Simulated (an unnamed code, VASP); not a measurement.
**KBr: VASP beside the unnamed code**

Wanted: the spread between two codes on one cell, functional and k mesh. The cell comes out of the VASP series on this material, whose earlier steps may have relaxed, scaled or displaced it; both programs get it as it stands.

Main program and level: unnamed code; plane waves, with VASP 6.6.1 beside it; single point at LDA, band structure at LDA, spin-orbit coupling and single point at LDA, spin-orbit coupling.

### 1. Starting point

Symmetry: Pm-3m, No. 221, cubic system. Conventional cell: a = 4.043 Å, b = 4.043 Å, c = 4.043 Å, α = 90.00°, β = 90.00°, γ = 90.00°. Nearest to K lie 8 Br at 3.50 Å. Nearest to Br lie 8 K at 3.50 Å. Farther neighbours and most contacts between anions are not listed.

### 2. The unnamed code: single point, LDA

The unnamed code runs on its default PAW (the set named soft_2) files.

With cell and atoms fixed, the geometry can't cause a difference; cores, projectors, grids and the points listed under the comparison can.

input.yaml reads:

```yaml
crystal:
  lattice:
    - [4.043499, 0.0, 0.0]
    - [0.0, 4.043499, 0.0]
    - [0.0, 0.0, 4.043499]
  atoms:
    - { symbol: K, position: [0.0, 0.0, 0.0] }
    - { symbol: Br, position: [0.5, 0.5, 0.5] }
hamiltonian:
  xc: lda
  pseudopotentials: { kind: paw }
kpoints:
  mp_grid: { grid: [8, 8, 8] }
scf:
  occupations: { method: gaussian, width: 0.02 }
  n_extra_bands: 4
output:
  forces: true
  stress: true
  eigenvalues: true
```

On the command line:

```bash
> dft run input.yaml --threads 2 --pin off --max-ram 4608MiB --backend cpu --events-out ev --progress --plain --runs-dir out
```

Numbers of over 12 decimals in the logs are rounded to 6 here.

The program printed:

```text
scf.n_extra_bands = 4 over 8 filled bands (N_el = 16.0): the run solves 12 bands
Engine: dft, aarch64-unknown-linux-gnu
Pseudopotentials: kind: paw
Pseudopotential: K, paw, valence charge 9, recommended cutoff 420 eV (normal), K.paw
Pseudopotential: Br, paw, valence charge 7, recommended cutoff 420 eV (normal), Br.paw
Functional definition: SPW92
  exchange = slater_x
  correlation = pw_c
Crystal: 2 atoms, lattice volume = 66.111 Å³
Basis set: ecut = 420 eV, 1309 PW (Γ)
Bands: 12, of which v1, the nominal top of the filled ones, is band 8 counted from 1 (7 counted from 0)
Symmetry: 48 space group operations
Space group: Pm-3m (ITA 221), of the structure as read, at distance tolerance 4.0e-5 Å
k-points: 35 of 512
Non-local potential: K, projectors of the file, l = 0: 3, l = 1: 2, l = 2: 2
Non-local potential: Br, projectors of the file, l = 0: 2, l = 1: 2, l = 2: 2
PAW form: soft (Blöchl's): semilocal exchange-correlation on the pseudo side does not see the compensation charge
PAW frozen core: K, regenerated for the run's functional, and the local potential with it (the file was generated under x = pbe(κ = 0.804, μ = 0.219515), c = pbe(β = 0.066725))
PAW frozen core: Br, regenerated for the run's functional, and the local potential with it (the file was generated under x = pbe(κ = 0.804, μ = 0.219515), c = pbe(β = 0.066725))
PAW one-centre angular grid: K, 110 points (default); XC on 64 Gauss nodes
PAW one-centre angular grid: Br, 110 points (default); XC on 64 Gauss nodes
Initial density: superposition of atomic densities (neutral atoms: chi_scale 0, normalization atom), corrected by the library's trained network
Initial wavefunctions: pseudopotential atomic-orbital guess
Functional: x = slater, c = lda
SCF iter   1: F=—  HF=-4193.484881 eV  |F-HF|=—  |Δ(HF+E_count)|=         —  Δρ=4.91e-3  dr2=1.11e-2  ethr=1.77e-3  ⟨swp⟩=7.3  Hψ=2996  notcnv=0
preconditioner: auto → none  [insulator: Δε(μ)=3.420 eV  Ē_g=14.353 eV  σ=0.020 eV  W_gap=1.00  n_scr=6 (ndim 8)  ℏωp=17.1 eV  f_vac=0.009  D(μ)=0.00/eV (n_scr^D=0)  ε∞_Penn≈2.4]
SCF iter   2: F=—  HF=-4193.481921 eV  |F-HF|=—  |Δ(HF+E_count)|=   2.96e-3  Δρ=2.41e-3  dr2=1.80e-3  ethr=6.92e-5  ⟨swp⟩=2.7  Hψ=989  notcnv=0
SCF iter   3: F=—  HF=-4193.481506 eV  |F-HF|=—  |Δ(HF+E_count)|=   4.15e-4  Δρ=3.26e-4  dr2=7.94e-5  ethr=1.12e-5  ⟨swp⟩=1.1  Hψ=434  notcnv=0
SCF iter   4: F=—  HF=-4193.481487 eV  |F-HF|=—  |Δ(HF+E_count)|=   1.87e-5  Δρ=4.78e-5  dr2=1.36e-6  ethr=4.96e-7  ⟨swp⟩=2.0  Hψ=548  notcnv=0
iter 5 did not close the SCF: its close was put off for the readings that it lacked (scf_convergence_deferred on its scf_iter line)
SCF iter   5: F=-4193.481487 eV  HF=-4193.481487 eV  |F-HF|=3.23e-9  |Δ(HF+E_count)|=   3.65e-7  Δρ=1.62e-5  dr2=3.77e-8  ethr=8.47e-9  ⟨swp⟩=2.1  Hψ=672  notcnv=0
SCF iter   6: F=-4193.481487 eV  HF=-4193.481487 eV  |F-HF|=9.19e-10  |Δ(HF+E_count)|=   5.71e-9  Δρ=2.05e-6  dr2=1.61e-9  ethr=2.35e-10  ⟨swp⟩=3.1  Hψ=1674  notcnv=0
SCF 1 converged in 6 iterations: F = -4193.481487 eV  dr2 = 1.61e-9
  greatest PAW one-centre occupation: 0.985 electrons in one spin orbital (limit 2), on the K atom at site 0 (counted from 0), in its partial waves of l = 0
SCF converged after 6 iterations
Free energy (F): -4193.481487 eV
Harris-Foulkes:  -4193.481487 eV  (|F-HF|=9.19e-10)
Internal energy: -4193.481487 eV  (E = F + TS)
E sigma→0 (E₀):  -4193.481487 eV
Fermi energy:    3.744486 eV
--- Per-component energies (eV) ---
  E_band       = -127.410110
  E_kinetic    = 387.104016
  E_local      = -776.971479  (includes V_loc(G=0)·N_el)
  E_nonlocal   = 86.912090
  E_hartree    = 243.338525
  E_xc         = -394.387896
  E_vxc        = -268.627918  (∫ρ·V_xc dr)
  E_paw        = -2903.253649  (= ΣΔE_a)
  E_vpaw       = -42.504110  (= ΣTr[D̂ρ^β])
  E_aug_tail   = -0.000003  (compensation charges beyond the density's cutoff)
  E_ewald      = -836.687102
  E_core_change = 0.464011  (= ΣΔE_core)
  E_smearing   = -0.000000  (= −TS)
  E_closure    = -0.000000  (closes the sum)
  Σ components = -4193.481487   (vs F -4193.481487, Δ=0.00e0)
--- Forces (eV/Å), atoms counted from 1 ---
  atom   1  K     -0.00000000     0.00000000    -0.00000000
  atom   2  Br    -0.00000000     0.00000000     0.00000000
  max |Σ_I F_I| component: 4.11e-31 eV/Å
--- Stress (GPa, compression-positive) ---
       -2.642699      -0.000000       0.000000
       -0.000000      -2.642699       0.000000
        0.000000       0.000000      -2.642699
  P = ⅓ Tr σ = -2.6427 GPa (-26.427 kbar)
--- Band table (eV; the first three rows and the last of 35) ---
  k-point 0: bands = [... 4 lower, -9.9316, 1.7399, 1.7399, 1.7399, 5.4806, 7.5996, 7.5996, 11.4862]
  k-point 1: bands = [... 4 lower, -9.9112, 1.3835, 1.7437, 1.7437, 5.8728, 7.7188, 7.9260, 11.4300]
  k-point 2: bands = [... 4 lower, -9.8602, 0.7130, 1.7526, 1.7526, 6.7027, 8.0643, 8.7037, 11.3501]
  k-point 34: bands = [... 4 lower, -10.0489, 0.5460, 0.5460, 0.5460, 9.1133, 9.1133, 9.1133, 11.1776]
```

Wall time 0.99 s (2 threads of Arm Neoverse V1, shared host); peak memory 0.3 GiB.

Reading the cycles: dr2 is the Hartree energy of the density residual (eV), the measure of convergence; HF is the Harris–Foulkes estimate of the energy, which meets the free energy F at convergence.

The run ends at a pressure of -2.64 GPa.

### 3. VASP: single point, LDA

The same cell, functional (in two slightly different forms), mesh and smearing now go to VASP, with its own data sets and cutoff.

Lines of VASP's logs that name or quote its potential files are left out.

INCAR reads:

```
SYSTEM = KBr
PREC = Accurate
ENCUT = 400
EDIFF = 1E-08
NELM = 100
ISMEAR = 0
SIGMA = 0.02
LREAL = .FALSE.
ALGO = Normal
GGA = CA
NBANDS = 14
LORBIT = 11
LWAVE = .FALSE.
LCHARG = .FALSE.
KPAR = 4
```

POSCAR reads:

```
KBr
1.0
    4.0434990000      0.0000000000      0.0000000000
    0.0000000000      4.0434990000      0.0000000000
    0.0000000000      0.0000000000      4.0434990000
K Br
1 1
Direct
    0.0000000000      0.0000000000      0.0000000000
    0.5000000000      0.5000000000      0.5000000000
```

KPOINTS reads:

```
Automatic mesh
0
Gamma
8 8 8
0 0 0
```

KPOINTS_OPT reads:

```
points round the band edges
26
Reciprocal
  0.5000000000   0.5000000000   0.0000000000 1
  0.0000000000   0.0000000000   0.0000000000 1
  0.4948516572   0.5000000000   0.0000000000 1
  0.5051483428   0.5000000000   0.0000000000 1
  0.5000000000   0.4948516572   0.0000000000 1
  0.5000000000   0.5051483428   0.0000000000 1
  0.5000000000   0.5000000000  -0.0051483428 1
  0.5000000000   0.5000000000   0.0051483428 1
  0.4806937144   0.5000000000   0.0000000000 1
  0.5193062856   0.5000000000   0.0000000000 1
  0.5000000000   0.4806937144   0.0000000000 1
  0.5000000000   0.5193062856   0.0000000000 1
  0.5000000000   0.5000000000  -0.0193062856 1
  0.5000000000   0.5000000000   0.0193062856 1
 -0.0051483428   0.0000000000   0.0000000000 1
  0.0051483428   0.0000000000   0.0000000000 1
  0.0000000000  -0.0051483428   0.0000000000 1
  0.0000000000   0.0051483428   0.0000000000 1
  0.0000000000   0.0000000000  -0.0051483428 1
  0.0000000000   0.0000000000   0.0051483428 1
 -0.0193062856   0.0000000000   0.0000000000 1
  0.0193062856   0.0000000000   0.0000000000 1
  0.0000000000  -0.0193062856   0.0000000000 1
  0.0000000000   0.0193062856   0.0000000000 1
  0.0000000000   0.0000000000  -0.0193062856 1
  0.0000000000   0.0000000000   0.0193062856 1
```

Potentials, in the order of the species: K_sv and Br (LDA family, release 64).

On the command line:

```bash
> mpirun -np 4 vasp_std
```

The program printed:

```text
[banner, memory and clock lines left out]
running    4 mpi-ranks, on    1 nodes
 distrk:  each k-point on    1 cores,    4 groups
 distr:  one band on    1 cores,    1 groups

 POSCAR found type information on POSCAR K Br
 POSCAR found :  2 types and       2 ions
 LDA part: xc-table for (Slater(with rela. corr.)+CA(PZ))
 , standard interpolation
 POSCAR, INCAR and KPOINTS ok, starting setup
 FFT: planning ... GRIDC
 FFT: planning ... GRID_SOFT
 FFT: planning ... GRID
 WAVECAR not read
 entering main loop
       N       E                     dE             d eps       ncg     rms          rms(c)
DAV:   1     0.837673021102E+02    0.83767E+02   -0.59850E+03   980   0.830E+02
DAV:   2    -0.191520734392E+01   -0.85683E+02   -0.79921E+02  1260   0.230E+02
DAV:   3    -0.672224660875E+01   -0.48070E+01   -0.47837E+01  1364   0.463E+01
DAV:   4    -0.689205133121E+01   -0.16980E+00   -0.16976E+00  1458   0.839E+00
DAV:   5    -0.689353042273E+01   -0.14791E-02   -0.14791E-02  1334   0.839E-01    0.271E+00
DAV:   6    -0.672185813958E+01    0.17167E+00   -0.14158E-01  1196   0.235E+00    0.206E+00
DAV:   7    -0.668672121586E+01    0.35137E-01   -0.63614E-02  1214   0.172E+00    0.104E+00
DAV:   8    -0.668454654621E+01    0.21747E-02   -0.12082E-02  1374   0.806E-01    0.126E-01
DAV:   9    -0.668445813026E+01    0.88416E-04   -0.58487E-04  1358   0.166E-01    0.625E-02
DAV:  10    -0.668448160791E+01   -0.23478E-04   -0.91430E-05  1156   0.834E-02    0.149E-02
DAV:  11    -0.668448032705E+01    0.12809E-05   -0.32597E-06  1362   0.117E-02    0.806E-03
DAV:  12    -0.668447996472E+01    0.36233E-06   -0.23639E-06  1142   0.112E-02    0.126E-03
DAV:  13    -0.668447998761E+01   -0.22887E-07   -0.69016E-08  1228   0.256E-03    0.932E-04
DAV:  14    -0.668447998739E+01    0.21328E-09   -0.15914E-08  1054   0.756E-04
   1 F= -.66844800E+01 E0= -.66844800E+01  d E =-.880695E-14
 Start KPOINTS_OPT (optional k-point list driver)
k-point batch [1-26\26]
       N       E                     dE             ncg
DAV:   1    -0.150177428954E+04   -0.82239E+04      728
DAV:   2    -0.385952738731E+04   -0.23578E+04      944
DAV:   3    -0.398737063292E+04   -0.12784E+03      970
DAV:   4    -0.399175026281E+04   -0.43796E+01     1094
DAV:   5    -0.399179768913E+04   -0.47426E-01      982
DAV:   6    -0.399179937937E+04   -0.16902E-02     1076
DAV:   7    -0.399179938779E+04   -0.84141E-05     1002
DAV:   8    -0.399179938793E+04   -0.14311E-06     1044
DAV:   9    -0.399179938794E+04   -0.48581E-08      748
```

Parts of OUTCAR (step 3):

```text
ion  position               nearest neighbor table
   1  0.000  0.000  0.000-
   2  0.500  0.500  0.500-

  LATTYP: Found a simple cubic cell.
 ALAT       =     4.0434990000

 Subroutine GETGRP returns: Found 48 space group operations
 (whereof 48 operations were pure point group operations)

The static configuration has the point symmetry O_h .

 Found     35 irreducible k-points:

   k-points           NKPTS =     35   k-points in BZ     NKDIM =     35   number of bands    NBANDS=     14

   dimension x,y,z NGX =    28 NGY =   28 NGZ =   28
   dimension x,y,z NGXF=    56 NGYF=   56 NGZF=   56

   ENCUT  =  400.0 eV  29.40 Ry    5.42 a.u.   6.59  6.59  6.59*2*pi/ulx,y,z

   NELECT =      16.0000    total number of electrons

 k-points in reciprocal lattice and weights: Automatic mesh
   0.00000000  0.00000000  0.00000000       0.002
   0.12500000  0.00000000  0.00000000       0.012
   0.25000000  0.00000000  0.00000000       0.012
   0.37500000  0.00000000  0.00000000       0.012
   0.50000000  0.00000000  0.00000000       0.006
   0.12500000  0.12500000  0.00000000       0.023
   0.25000000  0.12500000  0.00000000       0.047
   0.37500000  0.12500000  0.00000000       0.047
   0.50000000  0.12500000  0.00000000       0.023
[...]
0.50000000  0.50000000  0.37500000       0.012
   0.50000000  0.50000000  0.50000000       0.002

 average (electrostatic) potential at core
       1 -36.1790       2 -70.3659

 E-fermi :  -0.8320

 k-point     1 :       0.0000    0.0000    0.0000
  band No.  band energies     occupation
    ...
      4     -12.8581      2.00000
      5     -12.8581      2.00000
      6      -1.1964      2.00000
      7      -1.1964      2.00000
      8      -1.1964      2.00000
      9       2.5543      0.00000
     10       4.6530      0.00000
     11       4.6530      0.00000
     12       8.5824      0.00000
     13       8.5824      0.00000
    ...

 k-point     2 :       0.1250    0.0000    0.0000
  band No.  band energies     occupation
    ...
      4     -12.8550      2.00000
      5     -12.8358      2.00000
      6      -1.5531      2.00000
      7      -1.1926      2.00000
      8      -1.1926      2.00000
      9       2.9461      0.00000
     10       4.7724      0.00000
     11       4.9806      0.00000
     12       8.5242      0.00000
     13       8.5242      0.00000
    ...

 k-point     3 :       0.2500    0.0000    0.0000
  band No.  band energies     occupation
    ...
      4     -12.8477      2.00000
      5     -12.7809      2.00000
      6      -2.2246      2.00000
      7      -1.1836      2.00000
      8      -1.1836      2.00000
      9       3.7753      0.00000
     10       5.1186      0.00000
     11       5.7628      0.00000
     12       8.4418      0.00000
     13       8.4418      0.00000
    ...

  Total       -1.0832830     -1.0832830     -1.0832830     -0.0000000     -0.0000000     -0.0000000
  in kB      -26.2530928    -26.2530928    -26.2530928     -0.0000000     -0.0000000     -0.0000000
  external PRESSURE =     -26.2530928 kB  Pullay stress =       0.0000000 kB

  energy-cutoff  :      400.00
  volume of cell :       66.11
      direct lattice vectors                 reciprocal lattice vectors
     4.043499000  0.000000000  0.000000000     0.247310559  0.000000000  0.000000000
     0.000000000  4.043499000  0.000000000     0.000000000  0.247310559  0.000000000
     0.000000000  0.000000000  4.043499000     0.000000000  0.000000000  0.247310559

 POSITION                                       TOTAL-FORCE (eV/Angst)
 -----------------------------------------------------------------------------------
      0.00000      0.00000      0.00000         0.000000      0.000000      0.000000
      2.02175      2.02175      2.02175         0.000000      0.000000      0.000000
 -----------------------------------------------------------------------------------
    total drift:                               -0.000000      0.000000      0.000000

  FREE ENERGIE OF THE ION-ELECTRON SYSTEM (eV)
  ---------------------------------------------------
  free  energy   TOTEN  =        -6.6844799874 eV

  energy  without entropy=       -6.6844799874  energy(sigma->0) =       -6.68447999

 total charge
# of ion       s       p       d       tot
------------------------------------------
    1        1.953   5.553   0.021   7.527
    2        1.603   3.258   0.002   4.862
--------------------------------------------------
tot          3.556   8.810   0.023  12.389

[... 3 further parts left out ...]
```

The run ends at a pressure of -2.63 GPa.

### 4. Comparison

Known differences besides the PAW data sets themselves: the two LDA forms differ slightly; the cutoff is 420 eV in the unnamed code and 400 eV in VASP; the unnamed code makes its cores anew for this functional, VASP keeps those of its LDA data sets. Total energies have different zeros and are not compared.

Compared:

| quantity | unnamed code | VASP | difference |
| --- | --- | --- | --- |
| pressure (GPa) | -2.64 | -2.63 | -0.02 |
| gap on the k mesh (eV) | 3.472 | 3.482 | -0.009 |

The unnamed code's pressure holds a Pulay correction of 0.02 GPa; VASP's holds none.

### 5. What moves the difference

An all-electron run, which needs no data sets, serves as referee.

| run | difference in gap on the k mesh (eV) |
| --- | --- |
| as above | -0.0093 |
| unnamed code's all-electron LAPW method | -0.0089 |

The further unnamed-code run took 3.8 s on 2 threads of Arm Neoverse V1, shared host.

### 6. VASP: band structure, LDA, spin-orbit coupling

Levels along a path test the potential and the projectors away from the mesh points.

INCAR reads:

```
SYSTEM = KBr
PREC = Accurate
ENCUT = 400
EDIFF = 1E-06
NELM = 100
ISMEAR = 0
SIGMA = 0.02
LREAL = .FALSE.
ALGO = Normal
GGA = CA
LNONCOLLINEAR = .TRUE.
MAGMOM = 0 0 0 0 0 0
NBANDS = 28
GGA_COMPAT = .FALSE.
LASPH = .TRUE.
LSORBIT = .TRUE.
LORBIT = 11
LWAVE = .FALSE.
LCHARG = .FALSE.
KPAR = 4
ISIF = 2
```

POSCAR is that of step 3.

KPOINTS is that of step 3.

KPOINTS_OPT reads:

```
Line mode
16
Line-mode
Reciprocal
  0.00000000   0.00000000   0.00000000 GAMMA
  0.00000000   0.50000000   0.00000000 X

  0.00000000   0.50000000   0.00000000 X
  0.50000000   0.50000000   0.00000000 M

  0.50000000   0.50000000   0.00000000 M
  0.00000000   0.00000000   0.00000000 GAMMA

  0.00000000   0.00000000   0.00000000 GAMMA
  0.50000000   0.50000000   0.50000000 R

  0.50000000   0.50000000   0.50000000 R
  0.00000000   0.50000000   0.00000000 X

  0.50000000   0.50000000   0.00000000 M
  0.50000000   0.50000000   0.50000000 R
```

On the command line:

```bash
> mpirun -np 4 vasp_ncl
```

The program printed:

```text
[... set-up lines as in an earlier step ...]
 entering main loop
       N       E                     dE             d eps       ncg     rms          rms(c)
DAV:   1     0.963712238819E+02    0.96371E+02   -0.59544E+03  1960   0.828E+02
DAV:   2     0.759376904144E+00   -0.95612E+02   -0.90338E+02  2400   0.251E+02
DAV:   3    -0.673721942220E+01   -0.74966E+01   -0.74537E+01  3172   0.587E+01
DAV:   4    -0.692164311474E+01   -0.18442E+00   -0.18387E+00  2780   0.867E+00
[...]
DAV:  10    -0.671639693031E+01    0.27803E-04   -0.19616E-04  2636   0.104E-01    0.446E-02
DAV:  11    -0.671641177380E+01   -0.14843E-04   -0.47838E-05  2428   0.561E-02    0.124E-02
DAV:  12    -0.671641180350E+01   -0.29695E-07   -0.11473E-06  2652   0.754E-03
   1 F= -.67164118E+01 E0= -.67164118E+01  d E =-.138960E-17  mag=    -0.0000    -0.0000    -0.0000
 Start KPOINTS_OPT (optional k-point list driver)
k-point batch [1-35\96]
       N       E                     dE             ncg
DAV:   1    -0.234169352562E+04   -0.11453E+05     1960
DAV:   2    -0.577627911783E+04   -0.34346E+04     2288
DAV:   3    -0.605104485078E+04   -0.27477E+03     3228
DAV:   4    -0.605868740956E+04   -0.76426E+01     2792
DAV:   5    -0.605884930858E+04   -0.16190E+00     2892
DAV:   6    -0.605885195681E+04   -0.26482E-02     2792
DAV:   7    -0.605885201154E+04   -0.54732E-04     2840
DAV:   8    -0.605885201246E+04   -0.91789E-06     2088
[...]
k-point batch [71-96\96]
       N       E                     dE             ncg
DAV:   1     0.259841115135E+04   -0.13437E+05     1456
DAV:   2     0.299964933216E+03   -0.22984E+04     1768
DAV:   3     0.118173474709E+03   -0.18179E+03     2416
DAV:   4     0.114006467215E+03   -0.41670E+01     2048
DAV:   5     0.113908216091E+03   -0.98251E-01     2128
DAV:   6     0.113906059841E+03   -0.21562E-02     2128
DAV:   7     0.113905988776E+03   -0.71065E-04     2108
DAV:   8     0.113905988234E+03   -0.54229E-06     1500
```

Parts of OUTCAR (step 6):

```text
  Total       -1.0859938     -1.0859938     -1.0859938     -0.0000000     -0.0000000      0.0000000
  in kB      -26.3187889    -26.3187889    -26.3187889     -0.0000000     -0.0000000      0.0000000
  external PRESSURE =     -26.3187889 kB  Pullay stress =       0.0000000 kB

  FREE ENERGIE OF THE ION-ELECTRON SYSTEM (eV)
  ---------------------------------------------------
  free  energy   TOTEN  =        -6.7164118035 eV

  energy  without entropy=       -6.7164118035  energy(sigma->0) =       -6.71641180

 magnetization (x)
# of ion       s       p       d       tot
------------------------------------------
    1        0.000  -0.000   0.000   0.000
    2       -0.000   0.000  -0.000  -0.000
--------------------------------------------------
tot          0.000  -0.000   0.000   0.000

 magnetization (y)
# of ion       s       p       d       tot
------------------------------------------
    1        0.000   0.000  -0.000   0.000
    2        0.000   0.000   0.000   0.000
--------------------------------------------------
tot          0.000   0.000  -0.000   0.000

 magnetization (z)
# of ion       s       p       d       tot
------------------------------------------
    1        0.000   0.000   0.000   0.000
    2        0.000   0.000   0.000   0.000
--------------------------------------------------
tot          0.000   0.000   0.000   0.000

[... 2 parts as in an earlier step ...]

[... 2 further parts left out ...]
[key lines of the parts left out:]
E-fermi :  -0.7916
```

The run ends at a pressure of -2.63 GPa.

(Part 1 of 2 ends here.)

[Lines on the potential files, build, host, timing and source positions are cut from VASP's logs without a mark.]

[Logs are printed without paths, hosts, clocks, repeated set-up lines and the standing remarks that a program may print on its own settings, such as how far it seeks lower states.]

[Hosts, paths, dates, database ids (printed as entryN), source tags and the programs' standing remarks are cut or masked in the printed files.]
